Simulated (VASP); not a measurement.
# CsVN2 (Fd-3m) in VASP: single point with PBEsol

Aim: the single point of CsVN2 with PBEsol.

Everything below comes from runs of VASP 6.6.1. Logs are shortened: lines on timing, memory, paths and dates and some standing lists are left out, and cuts for length are marked.

## Step 1: The structure

It takes space group Fd-3m (No. 227, cubic). Conventional cell: a = 8.344 Å, b = 8.344 Å, c = 8.344 Å, α = 90.00°, β = 90.00°, γ = 90.00°. Around Cs (site symmetry -43m) lie 12 N at 3.46 Å and 4 Cs at 3.61 Å and 4 V at 3.61 Å. V (site symmetry -43m) is surrounded by 4 N at 1.81 Å. N (site symmetry -3m) is surrounded by 2 V at 1.81 Å.

The cell comes from a database or a generator and needn't be the stable form of this composition.

## Step 2: Single point, PBEsol

File INCAR:

```
SYSTEM = CsVN2
ALGO     = Normal         ! electronic algorithm
EDIFF    = 1E-6           ! SCF threshold, eV
ENCUT    = 520            ! plane-wave cutoff, eV
GGA      = PS             ! functional
ISIF     = 2              ! what is computed and relaxed
ISMEAR   = 0              ! smearing method
LASPH    = .True.         ! aspherical terms in the spheres
LCHARG   = .False.        ! write CHGCAR
LREAL    = .False.        ! projectors in reciprocal space
LUSENCCL = .False.      
LWAVE    = .False.        ! write WAVECAR
NBANDS   = 42             ! bands
NELM     = 100            ! most SCF steps
PREC     = Accurate       ! precision mode
SIGMA    = 0.01           ! smearing width, eV
```

File KPOINTS:

```
k-points
0
Gamma
  2 2 2
  0 0 0
```

File POSCAR:

```
CsVN2
1.0
    0.0000000000      4.1719359074      4.1719359074
    4.1719359074      0.0000000000      4.1719359074
    4.1719359074      4.1719359074      0.0000000000
Cs V N
2 2 4
Direct
    0.2500000000      0.2500000000      0.2500000000
    0.0000000000      0.0000000000      0.0000000000
    0.7500000000      0.7500000000      0.7500000000
    0.5000000000      0.5000000000      0.5000000000
    0.6250000000      0.6250000000      0.6250000000
    0.1250000000      0.6250000000      0.6250000000
    0.6250000000      0.1250000000      0.6250000000
    0.6250000000      0.6250000000      0.1250000000
```

Potentials or basis: VASP PAW PBE potentials, release 64 (Cs_sv, V_sv, N).

Command:

```console
$ cat potpaw_PBE.64/Cs_sv/POTCAR potpaw_PBE.64/V_sv/POTCAR potpaw_PBE.64/N/POTCAR > POTCAR
$ mpirun -np 1 vasp_std > vasp.out
```

OUTCAR:

```text
SYSTEM = CsVN2
   EDIFF = 1E-6
   ENCUT = 520
   GGA = PS
   ISIF = 2
   ISMEAR = 0
   LASPH = .True.
   LREAL = .False.
   NELM = 100
   PREC = Accurate

 ion  position               nearest neighbor table
   1  0.250  0.250  0.250-
   2  0.000  0.000  0.000-
   3  0.750  0.750  0.750-   5 1.81   6 1.81   7 1.81   8 1.81
   4  0.500  0.500  0.500-   5 1.81   6 1.81   7 1.81   8 1.81
   5  0.625  0.625  0.625-   3 1.81   4 1.81
   6  0.125  0.625  0.625-   3 1.81   4 1.81
   7  0.625  0.125  0.625-   3 1.81   4 1.81
   8  0.625  0.625  0.125-   3 1.81   4 1.81

  LATTYP: Found a face centered cubic cell.
 ALAT       =     8.3438718148

  Lattice vectors:

 A1 = (   0.0000000000,   4.1719359074,   4.1719359074)
 A2 = (   4.1719359074,   0.0000000000,   4.1719359074)
 A3 = (   4.1719359074,   4.1719359074,   0.0000000000)

Analysis of symmetry for initial positions (statically):
=====================================================================
 Subroutine PRICEL returns:
 Original cell was already a primitive cell.

 Routine SETGRP: Setting up the symmetry group for a
 face centered cubic supercell.

 Subroutine GETGRP returns: Found 48 space group operations
 (whereof 24 operations were pure point group operations)
 out of a pool of 48 trial point group operations.

The static configuration has the point symmetry T_d .
 The point group associated with its full space group is O_h .

Analysis of symmetry for dynamics (positions and initial velocities):
=====================================================================
 Subroutine PRICEL returns:
 Original cell was already a primitive cell.

 Routine SETGRP: Setting up the symmetry group for a
 face centered cubic supercell.

 Subroutine GETGRP returns: Found 48 space group operations
 (whereof 24 operations were pure point group operations)
 out of a pool of 48 trial point group operations.

The dynamic configuration has the point symmetry T_d .
 The point group associated with its full space group is O_h .

 Subroutine INISYM returns: Found 48 space group operations
 (whereof 24 operations are pure point group operations),
 and found     1 'primitive' translations

----------------------------------------------------------------------------------------

                                     Primitive cell

  volume of cell :     145.2255

  direct lattice vectors                    reciprocal lattice vectors
[... 84 lines left out ...]
   ISYM   =      2    0-nonsym 1-usesym 2-fastsym
   POTIM  = 0.5000    time-step for ionic-motion
   TEBEG  =    0.0;   TEEND  =   0.0 temperature during run
   PSTRESS=    0.0 pullay stress
   NELECT =      64.0000    total number of electrons
   NUPDOWN=      -1.0000    fix difference up-down
   EMIN   =  10.00;   EMAX   =-10.00  energy-range for DOS
   EFERMI =   0.00;   METHOD = LEGACY
   ISMEAR =     0;   SIGMA  =   0.01  broadening in eV -4-tet -1-fermi 0-gaus
   EFERMI_NEDOS =   21; number of points for ismear=-14 and -15
   IALGO  =     38    algorithm
   IMIX   =      4    mixing-type and parameters
     AMIX     =   0.40;   BMIX     =  1.00
     AMIX_MAG =   1.60;   BMIX_MAG =  1.00
  volume/ion in A,a.u.               =      18.15       122.50
  Fermi-wavevector in a.u.,A,eV,Ry     =   1.245816  2.354251 21.117020  1.552057
  Thomas-Fermi vector in A             =   2.380021
   LORBIT       =      0    0 simple, 1 ext, 2 COOP (PROOUT), +10 PAW based schemes
   GGA     = PS    functional components
   LHFCALC =     F    Hartree Fock is set to
   AEXX    =    0.0000 exact exchange contribution
   IVDW    =     0    specifies the selected vdW correction
   LEPSILON=     F    determine dielectric tensor
   LRPA    =     F    only Hartree local field effects (RPA)
 non-spin polarized calculation
 Gauss-broadening in eV      SIGMA  =   0.01
  energy-cutoff  :      520.00
  volume of cell :      145.23
 maximum number of plane-waves:      3892
 NGX is ok and might be reduce to    48
   NGX = 21   NGY = 21   NGZ = 21

 number of electron      63.9999996 magnetization

 Free energy of the ion-electron system (eV)
  ---------------------------------------------------
  ext. energy  EPLUGINS =         0.00000000
  ---------------------------------------------------
  free energy    TOTEN  =       -61.58467377 eV

  energy without entropy =      -61.58467377  energy(sigma->0) =      -61.58467377

 E-fermi :   3.7589     XC(G=0): -10.1641

 val. band max:        3.6433499475   @ k =   0.5000   0.0000   0.0000
 cond. band min:       3.8610454022   @ k =   0.0000   0.0000   0.0000
 fundamental gap:      0.2176954547
 Fermi energy:         3.7588547888

 k-point     1 :       0.0000    0.0000    0.0000
  band No.  band energies     occupation
      1     -60.8525      2.00000
      2     -60.8491      2.00000
      3     -34.8748      2.00000
      4     -34.8748      2.00000
      5     -34.8748      2.00000
      6     -34.8525      2.00000
[... 124 lines left out ...]
     41       8.1353      0.00000
     42       8.1353      0.00000

------------------------ aborting loop because EDIFF is reached ----------------------------------------

  FORCE on cell =-STRESS in cart. coord.  units (eV):
  Direction    XX          YY          ZZ          XY          YZ          ZX
  --------------------------------------------------------------------------------------
  -------------------------------------------------------------------------------------
  Total       -1.3623233     -1.3623233     -1.3623233      0.0000000     -0.0000000      0.0000000
  in kB      -15.0296161    -15.0296161    -15.0296161      0.0000000     -0.0000000      0.0000000
  external PRESSURE =     -15.0296161 kB  Pullay stress =       0.0000000 kB

 VOLUME and BASIS-vectors are now :
 -----------------------------------------------------------------------------
  energy-cutoff  :      520.00
  volume of cell :      145.23
      direct lattice vectors                 reciprocal lattice vectors
     0.000000000  4.171935907  4.171935907    -0.119848438  0.119848438  0.119848438
     4.171935907  0.000000000  4.171935907     0.119848438 -0.119848438  0.119848438
     4.171935907  4.171935907  0.000000000     0.119848438  0.119848438 -0.119848438

 POSITION                                       TOTAL-FORCE (eV/Angst)
 -----------------------------------------------------------------------------------
      2.08597      2.08597      2.08597        -0.000000     -0.000000      0.000000
      0.00000      0.00000      0.00000        -0.000000      0.000000      0.000000
      6.25790      6.25790      6.25790         0.000000      0.000000     -0.000000
      4.17194      4.17194      4.17194        -0.000000     -0.000000      0.000000
      5.21492      5.21492      5.21492        -0.000000     -0.000000      0.000000
      5.21492      3.12895      3.12895        -0.000000     -0.000000      0.000000
      3.12895      5.21492      3.12895        -0.000000     -0.000000      0.000000
      3.12895      3.12895      5.21492        -0.000000     -0.000000      0.000000
 -----------------------------------------------------------------------------------
    total drift:                                0.000000     -0.000000     -0.000000

  FREE ENERGIE OF THE ION-ELECTRON SYSTEM (eV)
  ---------------------------------------------------
  free  energy   TOTEN  =       -61.5846737697 eV

  energy  without entropy=      -61.5846737697  energy(sigma->0) =      -61.58467377
```

stdout:

```text
Offloading initialized ...    1 GPUs detected
 POSCAR found type information on POSCAR CsV N
 POSCAR found :  3 types and       8 ions
 scaLAPACK will be used selectively (only on CPU)
 -----------------------------------------------------------------------------
|                                                                             |
|                                                                             |
|     You enforced a specific xc type in the INCAR file but a different       |
|     I HOPE YOU KNOW WHAT YOU ARE DOING!                                     |
|                                                                             |
 -----------------------------------------------------------------------------

 LDA part: xc-table for (Slater+PW92), standard interpolation
 POSCAR, INCAR and KPOINTS ok, starting setup
 FFT: planning ... GRIDC
 FFT: planning ... GRID_SOFT
 FFT: planning ... GRID
 WAVECAR not read
 entering main loop
```

Run time: 37 s. Hardware: 1 × NVIDIA H100 80GB with 1 thread of AMD EPYC 7R13 (Zen 3), shared host; peak memory 1.4 GiB.

Results:

```yaml
Free_energy: -61.5847 eV
Pressure: -1.5 GPa
Band_gap_on_the_k_mesh: 0.22 eV, indirect (least direct gap 0.24 eV)
```

Caveat: the k mesh is coarse (spacing up to 0.65 Å⁻¹), so the values aren't converged; the PAW data sets were made with another functional, which shifts forces and pressure a little; spin-orbit coupling is left out, which moves the levels of the heavy elements. A k mesh can miss the band edges.
